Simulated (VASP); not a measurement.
# How PAW data sets and k-mesh change a VASP run on ZnAg, part 2 of 2

A convergence test on ZnAg: the PAW data sets and k-mesh. The atoms are off their equilibrium sites, so that forces can be compared too. The series runs use r2SCAN. The atoms of the start are displaced at random from the sites of a Pm-3m cell.

VASP 6.6.1, plane waves and PAW; the level of theory is named at each step.

Still holding for the runs below: This run has no spin polarisation. Its electron count is odd, so without a moment it is a metal by construction.

So far. Step 5 (PAW data sets: GW 64: Zn sv GW Ag sv GW): With 39 valence electrons the pressure is -4.35 GPa, -3.14 GPa from the first of the series, after 16 cycles in 1.7 min. Step 7 (K-mesh: 2 2 2): The series starts at -15.0335 eV an atom and -5.15 GPa, after 15 cycles in 5.2 s.

### 8. K-mesh: 3 3 3

Level of this step: r2SCAN; plane waves and PAW (Zn, Ag) (VASP).

INCAR reads:

```
SYSTEM = ZnAg
PREC = Accurate
ENCUT = 400
EDIFF = 1E-06
NELM = 100
ISMEAR = -1
SIGMA = 0.05
LREAL = .FALSE.
ALGO = Normal
METAGGA = R2SCAN
LASPH = .TRUE.
NBANDS = 17
LORBIT = 11
LWAVE = .FALSE.
LCHARG = .FALSE.
KPAR = 2
ISIF = 2
```

POSCAR reads:

```
ZnAg
1.0
    3.1560000000      0.0000000000      0.0000000000
    0.0000000000      3.1560000000      0.0000000000
    0.0000000000      0.0000000000      3.1560000000
Zn Ag
1 1
Direct
    0.4908640000      0.5015670000      0.5154050000
    0.0102620000      0.0062040000     -0.0038610000
```

KPOINTS reads:

```
Automatic mesh
0
Gamma
3 3 3
0 0 0
```

Potentials, in the order of the species: Zn and Ag (PBE family, release 64).

Started as:

```
> mpirun -np 2 vasp_std
```

The log of the run:

```text
[... set-up lines as in an earlier step ...]
 entering main loop
       N       E                     dE             d eps       ncg     rms          rms(c)
DAV:   1     0.774922776149E+02    0.77492E+02   -0.10192E+04   492   0.150E+03
DAV:   2    -0.316920626074E+02   -0.10918E+03   -0.10476E+03   487   0.281E+02
DAV:   3    -0.351568897749E+02   -0.34648E+01   -0.34485E+01   531   0.609E+01
DAV:   4    -0.351803449013E+02   -0.23455E-01   -0.23451E-01   511   0.436E+00
[...]
DAV:  14    -0.299868773924E+02   -0.30962E-05   -0.29742E-07   289   0.100E-02    0.188E-03
DAV:  15    -0.299868798569E+02   -0.24645E-05   -0.63024E-08   261   0.278E-03    0.526E-04
DAV:  16    -0.299868802444E+02   -0.38757E-06   -0.10976E-08   265   0.211E-03
   1 F= -.29986880E+02 E0= -.29972179E+02  d E =-.294020E-01
```

Wall time 6.8 s (2 MPI ranks of Intel Xeon 6975P-C (Granite Rapids), shared host); peak memory 0.26 GiB; 12 s of CPU time.

From OUTCAR (step 8):

```text
  Total       -0.3304856     -0.3326410     -0.3391260      0.0123002     -0.0126184     -0.0521745
  in kB      -16.8442686    -16.9541249    -17.2846516      0.6269170     -0.6431394     -2.6592447
  external PRESSURE =     -17.0276817 kB  Pullay stress =       0.0000000 kB

 POSITION                                       TOTAL-FORCE (eV/Angst)
 -----------------------------------------------------------------------------------
      1.54917      1.58295      1.62662         0.228174      0.062619     -0.239363
      0.03239      0.01958      3.14381        -0.228174     -0.062619      0.239363
 -----------------------------------------------------------------------------------
    total drift:                               -0.005241      0.013534     -0.021053

  FREE ENERGIE OF THE ION-ELECTRON SYSTEM (eV)
  ---------------------------------------------------
  free  energy   TOTEN  =       -29.9868802444 eV

  energy  without entropy=      -29.9574781992  energy(sigma->0) =      -29.97217922

[... 1 part as in an earlier step ...]

[... 2 further parts left out ...]
[key lines of the parts left out:]
E-fermi :   6.3426
```

Against the run before the energy moves by +47.42 meV an atom and the pressure by +3.45 GPa, after 16 cycles in 6.8 s.

### 9. K-mesh: 4 4 4

INCAR is that of step 8.

POSCAR is that of step 8.

KPOINTS reads:

```
Automatic mesh
0
Gamma
4 4 4
0 0 0
```

Started as:

```
> mpirun -np 2 vasp_std
```

The log of the run:

```text
[... set-up lines as in an earlier step ...]
 entering main loop
       N       E                     dE             d eps       ncg     rms          rms(c)
DAV:   1     0.740508902955E+02    0.74051E+02   -0.99914E+03  1288   0.148E+03
DAV:   2    -0.320394351465E+02   -0.10609E+03   -0.10147E+03  1263   0.278E+02
DAV:   3    -0.354438409614E+02   -0.34044E+01   -0.33879E+01  1341   0.601E+01
DAV:   4    -0.354683658558E+02   -0.24525E-01   -0.24520E-01  1379   0.446E+00
[...]
DAV:  13    -0.303522918014E+02    0.12164E-04   -0.55780E-06  1376   0.263E-02    0.286E-03
DAV:  14    -0.303522890414E+02    0.27599E-05   -0.24810E-07   674   0.500E-03    0.907E-04
DAV:  15    -0.303522893654E+02   -0.32399E-06   -0.67610E-08   644   0.529E-03
   1 F= -.30352289E+02 E0= -.30347007E+02  d E =-.105637E-01
```

It took 11 s on 2 MPI ranks; peak memory 0.27 GiB; 21 s of CPU time.

Parts of OUTCAR (step 9):

```text
  Total       -0.4757159     -0.4777863     -0.4838785      0.0162985     -0.0163150     -0.0690413
  in kB      -24.2463999    -24.3519255    -24.6624315      0.8307035     -0.8315484     -3.5189124
  external PRESSURE =     -24.4202523 kB  Pullay stress =       0.0000000 kB

 POSITION                                       TOTAL-FORCE (eV/Angst)
 -----------------------------------------------------------------------------------
      1.54917      1.58295      1.62662         0.188795      0.053306     -0.199945
      0.03239      0.01958      3.14381        -0.188795     -0.053306      0.199945
 -----------------------------------------------------------------------------------
    total drift:                               -0.005235      0.013706     -0.020428

  FREE ENERGIE OF THE ION-ELECTRON SYSTEM (eV)
  ---------------------------------------------------
  free  energy   TOTEN  =       -30.3522893654 eV

  energy  without entropy=      -30.3417256303  energy(sigma->0) =      -30.34700750

[... 1 part as in an earlier step ...]

[... 2 further parts left out ...]
[key lines of the parts left out:]
E-fermi :   6.7710
```

Against the run before the energy moves by -187.41 meV an atom and the pressure by -0.74 GPa, after 15 cycles in 11 s.

### 10. K-mesh: 5 5 5

INCAR is that of step 9.

POSCAR is that of step 9.

KPOINTS reads:

```
Automatic mesh
0
Gamma
5 5 5
0 0 0
```

Started as:

```
> mpirun -np 2 vasp_std
```

The log of the run:

```text
[... set-up lines as in an earlier step ...]
 entering main loop
       N       E                     dE             d eps       ncg     rms          rms(c)
DAV:   1     0.792738141171E+02    0.79274E+02   -0.10076E+04  2190   0.150E+03
DAV:   2    -0.317706242437E+02   -0.11104E+03   -0.10660E+03  2183   0.284E+02
DAV:   3    -0.354114583953E+02   -0.36408E+01   -0.36246E+01  2479   0.626E+01
DAV:   4    -0.354362854723E+02   -0.24827E-01   -0.24822E-01  2399   0.440E+00
[...]
DAV:  12    -0.303209337035E+02    0.99872E-04   -0.77267E-05  2303   0.164E-01    0.167E-02
DAV:  13    -0.303209204925E+02    0.13211E-04   -0.20787E-05  2466   0.643E-02    0.522E-03
DAV:  14    -0.303209214650E+02   -0.97255E-06   -0.81401E-07  1158   0.830E-03
   1 F= -.30320921E+02 E0= -.30318659E+02  d E =-.452481E-02
```

The job ended after 15 s (2 MPI ranks; peak memory 0.29 GiB).

Parts of OUTCAR (step 10):

```text
  Total       -0.1476925     -0.1512307     -0.1561188      0.0160552     -0.0159428     -0.0676718
  in kB       -7.5276269     -7.7079596     -7.9571005      0.8183048     -0.8125740     -3.4491108
  external PRESSURE =      -7.7308957 kB  Pullay stress =       0.0000000 kB

 POSITION                                       TOTAL-FORCE (eV/Angst)
 -----------------------------------------------------------------------------------
      1.54917      1.58295      1.62662         0.214166      0.058911     -0.224764
      0.03239      0.01958      3.14381        -0.214166     -0.058911      0.224764
 -----------------------------------------------------------------------------------
    total drift:                               -0.004890      0.013005     -0.019989

  FREE ENERGIE OF THE ION-ELECTRON SYSTEM (eV)
  ---------------------------------------------------
  free  energy   TOTEN  =       -30.3209214650 eV

  energy  without entropy=      -30.3163966536  energy(sigma->0) =      -30.31865906

[... 1 part as in an earlier step ...]

[... 2 further parts left out ...]
[key lines of the parts left out:]
E-fermi :   6.2960
```

Against the run before the energy moves by +14.17 meV an atom and the pressure by +1.67 GPa, after 14 cycles in 15 s.

### 11. K-mesh: 6 6 6

INCAR is that of step 10.

POSCAR is that of step 10.

KPOINTS reads:

```
Automatic mesh
0
Gamma
6 6 6
0 0 0
```

Started as:

```
> mpirun -np 2 vasp_std
```

The log of the run:

```text
[... set-up lines as in an earlier step ...]
 entering main loop
       N       E                     dE             d eps       ncg     rms          rms(c)
DAV:   1     0.796621329540E+02    0.79662E+02   -0.10059E+04  3856   0.149E+03
DAV:   2    -0.318011668843E+02   -0.11146E+03   -0.10778E+03  3907   0.286E+02
DAV:   3    -0.353469859533E+02   -0.35458E+01   -0.35315E+01  4241   0.619E+01
DAV:   4    -0.353717859423E+02   -0.24800E-01   -0.24796E-01  4412   0.452E+00
[...]
DAV:  11    -0.302302848853E+02   -0.14377E-03   -0.42464E-04  4023   0.204E-01    0.456E-02
DAV:  12    -0.302301779568E+02    0.10693E-03   -0.16922E-04  4028   0.199E-01    0.675E-03
DAV:  13    -0.302301779702E+02   -0.13355E-07   -0.36284E-06  4238   0.181E-02
   1 F= -.30230178E+02 E0= -.30225709E+02  d E =-.893883E-02
```

The job ended after 22 s (2 MPI ranks; peak memory 0.32 GiB).

OUTCAR, selected parts (step 11):

```text
  Total       -0.1723093     -0.1630179     -0.1805164      0.0139531     -0.0138980     -0.0589372
  in kB       -8.7823021     -8.3087346     -9.2006005      0.7111638     -0.7083578     -3.0039226
  external PRESSURE =      -8.7638790 kB  Pullay stress =       0.0000000 kB

 POSITION                                       TOTAL-FORCE (eV/Angst)
 -----------------------------------------------------------------------------------
      1.54917      1.58295      1.62662         0.202888      0.056656     -0.213640
      0.03239      0.01958      3.14381        -0.202888     -0.056656      0.213640
 -----------------------------------------------------------------------------------
    total drift:                               -0.005222      0.013064     -0.019781

  FREE ENERGIE OF THE ION-ELECTRON SYSTEM (eV)
  ---------------------------------------------------
  free  energy   TOTEN  =       -30.2301779702 eV

  energy  without entropy=      -30.2212391442  energy(sigma->0) =      -30.22570856

[... 1 part as in an earlier step ...]

[... 2 further parts left out ...]
[key lines of the parts left out:]
E-fermi :   6.2887
```

Against the run before the energy moves by +46.48 meV an atom and the pressure by -0.10 GPa, after 13 cycles in 22 s.

### 12. K-mesh: 8 8 8

INCAR is that of step 11.

POSCAR is that of step 11.

KPOINTS reads:

```
Automatic mesh
0
Gamma
8 8 8
0 0 0
```

Started as:

```
> mpirun -np 2 vasp_std
```

The log of the run:

```text
[... set-up lines as in an earlier step ...]
 entering main loop
       N       E                     dE             d eps       ncg     rms          rms(c)
[... 14 cycles as in an earlier step ...]
   1 F= -.30318756E+02 E0= -.30317426E+02  d E =-.265952E-02
```

It took 49 s on 2 MPI ranks; peak memory 0.43 GiB.

From OUTCAR (step 12):

```text
[... 6 parts as in an earlier step ...]

[... 1 further part left out ...]
[key lines of the parts left out:]
E-fermi :   6.0530
```

Against the run before the energy moves by -45.86 meV an atom and the pressure by -0.33 GPa, after 14 cycles in 49 s.

### 13. K-mesh: 10 10 10

INCAR is that of step 12.

POSCAR is that of step 12.

KPOINTS reads:

```
Automatic mesh
0
Gamma
10 10 10
0 0 0
```

Started as:

```
> mpirun -np 2 vasp_std
```

The log of the run:

```text
[... set-up lines as in an earlier step ...]
 entering main loop
       N       E                     dE             d eps       ncg     rms          rms(c)
DAV:   1     0.786761003689E+02    0.78676E+02   -0.10061E+04 17672   0.149E+03
DAV:   2    -0.317977386068E+02   -0.11047E+03   -0.10654E+03 17545   0.284E+02
DAV:   3    -0.354053607792E+02   -0.36076E+01   -0.35942E+01 19446   0.623E+01
DAV:   4    -0.354308458797E+02   -0.25485E-01   -0.25480E-01 19459   0.453E+00
[...]
DAV:  11    -0.303004012085E+02   -0.26298E-03   -0.81713E-04 19307   0.364E-01    0.471E-02
DAV:  12    -0.303002883970E+02    0.11281E-03   -0.14409E-04 19328   0.220E-01    0.182E-02
DAV:  13    -0.303002879316E+02    0.46537E-06   -0.83047E-06 20002   0.306E-02
   1 F= -.30300288E+02 E0= -.30297233E+02  d E =-.611019E-02
```

Elapsed: 83 s, on 2 MPI ranks; peak memory 0.59 GiB; 2.7 min of CPU time.

Parts of OUTCAR (step 13):

```text
  Total       -0.2826152     -0.2828246     -0.2908368      0.0140578     -0.0139952     -0.0593016
  in kB      -14.4043968    -14.4150692    -14.8234406      0.7165019     -0.7133118     -3.0224985
  external PRESSURE =     -14.5476355 kB  Pullay stress =       0.0000000 kB

 POSITION                                       TOTAL-FORCE (eV/Angst)
 -----------------------------------------------------------------------------------
      1.54917      1.58295      1.62662         0.212444      0.058732     -0.223235
      0.03239      0.01958      3.14381        -0.212444     -0.058732      0.223235
 -----------------------------------------------------------------------------------
    total drift:                               -0.005215      0.013183     -0.020007

  FREE ENERGIE OF THE ION-ELECTRON SYSTEM (eV)
  ---------------------------------------------------
  free  energy   TOTEN  =       -30.3002879316 eV

  energy  without entropy=      -30.2941777402  energy(sigma->0) =      -30.29723284

[... 1 part as in an earlier step ...]

[... 2 further parts left out ...]
[key lines of the parts left out:]
E-fermi :   6.3502
```

Against the run before the energy moves by +10.10 meV an atom and the pressure by -0.25 GPa, after 13 cycles in 83 s.

### 14. K-mesh: 13 13 13

INCAR is that of step 13.

POSCAR is that of step 13.

KPOINTS reads:

```
Automatic mesh
0
Gamma
13 13 13
0 0 0
```

Started as:

```
> mpirun -np 2 vasp_std
```

The log of the run:

```text
[... set-up lines as in an earlier step ...]
 entering main loop
       N       E                     dE             d eps       ncg     rms          rms(c)
DAV:   1     0.788490940525E+02    0.78849E+02   -0.10067E+04 38518   0.149E+03
DAV:   2    -0.317838502398E+02   -0.11063E+03   -0.10680E+03 38236   0.285E+02
DAV:   3    -0.354085609346E+02   -0.36247E+01   -0.36109E+01 41997   0.625E+01
DAV:   4    -0.354343146358E+02   -0.25754E-01   -0.25749E-01 42344   0.454E+00
[...]
DAV:  14    -0.303038359031E+02    0.14159E-05   -0.21933E-07 19717   0.502E-03    0.564E-03
DAV:  15    -0.303038373259E+02   -0.14228E-05   -0.33564E-07 19843   0.100E-02    0.823E-04
DAV:  16    -0.303038378992E+02   -0.57325E-06   -0.63824E-08 19123   0.393E-03
   1 F= -.30303838E+02 E0= -.30301056E+02  d E =-.556419E-02
```

Wall time 3.5 min (2 MPI ranks); peak memory 1 GiB; 7 min of CPU time.

Parts of OUTCAR (step 14):

```text
  Total       -0.2799492     -0.2777308     -0.2881864      0.0136667     -0.0136115     -0.0577290
  in kB      -14.2685144    -14.1554484    -14.6883518      0.6965655     -0.6937531     -2.9423435
  external PRESSURE =     -14.3707715 kB  Pullay stress =       0.0000000 kB

 POSITION                                       TOTAL-FORCE (eV/Angst)
 -----------------------------------------------------------------------------------
      1.54917      1.58295      1.62662         0.212085      0.058574     -0.222862
      0.03239      0.01958      3.14381        -0.212085     -0.058574      0.222862
 -----------------------------------------------------------------------------------
    total drift:                               -0.005013      0.013229     -0.020186

  FREE ENERGIE OF THE ION-ELECTRON SYSTEM (eV)
  ---------------------------------------------------
  free  energy   TOTEN  =       -30.3038378992 eV

  energy  without entropy=      -30.2982737139  energy(sigma->0) =      -30.30105581

[... 1 part as in an earlier step ...]

[... 2 further parts left out ...]
[key lines of the parts left out:]
E-fermi :   6.2761
```

Against the run before the energy moves by -1.91 meV an atom and the pressure by +0.02 GPa, after 16 cycles in 3.5 min.

### 15. The k-mesh series as a table

This step: convergence of r2SCAN results with the mesh; plane waves and PAW (VASP 6.6.1).

This step runs nothing: it gathers the runs above.

Differences are taken from the run with 13 13 13. Results of the series, by row:

| setting | status | energy less the reference (meV/atom) | pressure (GPa) | largest force difference (meV/Å) | SCF cycles | wall time (s) |
| --- | --- | --- | --- | --- | --- | --- |
| 2 2 2 | converged | 117 | -5.152 | 27.82 | 15 | 5.2 |
| 3 3 3 | converged | 164.4 | -1.703 | 16.5 | 16 | 6.8 |
| 4 4 4 | converged | -22.98 | -2.442 | 23.29 | 15 | 11 |
| 5 5 5 | converged | -8.802 | -0.7731 | 2.081 | 14 | 14.8 |
| 6 6 6 | converged | 37.67 | -0.8764 | 9.222 | 13 | 22 |
| 8 8 8 | converged | -8.185 | -1.205 | 3.102 | 14 | 49 |
| 10 10 10 | converged | 1.911 | -1.455 | 0.373 | 13 | 83 |
| 13 13 13 | converged | 0 | -1.437 | 0 | 16 | 211 |

### 16. Results

| Item | Value |
| --- | --- |
| spread of the pressure over the PAW data sets | 3.14 GPa |
| k-mesh from which the energy stays within 10 meV/atom of the reference | 8 8 8 |
| k-mesh from which the energy stays within 1 meV/atom of the reference | none before the reference itself |
| k-mesh from which the pressure stays within 0.2 GPa of the reference | 10 10 10 |
| spread of the pressure over the k-mesh | 4.38 GPa |
| spread of the energy over the k-mesh | 187 meV/atom |

In words: The choice of data set moves the pressure between -4.35 GPa (gw 64: Zn_sv_GW Ag_sv_GW) and -1.20 GPa (minimal 64: Zn Ag); the cutoffs differ too (400 and 530 eV). No run before the reference (13 13 13) settles within 1 meV an atom of it; the nearest step is off by +1.9 meV an atom, -0.02 GPa, 0.4 meV/Å in forces. The pressure holds within 0.2 GPa from 10 10 10 on. The energy swings above and below the reference, since the sum over k-points is not variational. A metal's Fermi surface slows this convergence. Differences are taken from the run with 13 13 13, which is itself not the exact limit. Data sets differ in their zero of energy, so energies are not compared. The runs at 2 2 2; 3 3 3; 6 6 6 are over 30 meV an atom or 2 GPa off and describe the material poorly.

[Lines on the potential files, build, host, timing and source positions are cut from VASP's logs without a mark.]

[Logs are printed without paths, hosts, clocks, repeated set-up lines and the standing remarks that a program may print on its own settings, such as how far it seeks lower states.]

[Hosts, paths, dates, database ids (printed as entryN), source tags and the programs' standing remarks are cut or masked in the printed files.]

[A measured line is paired with the nearest computed mode of its activity, which favours agreement.]

[In band tables of VASP the shares of atoms and orbitals are scaled to a sum of 1 inside the atoms' spheres.]
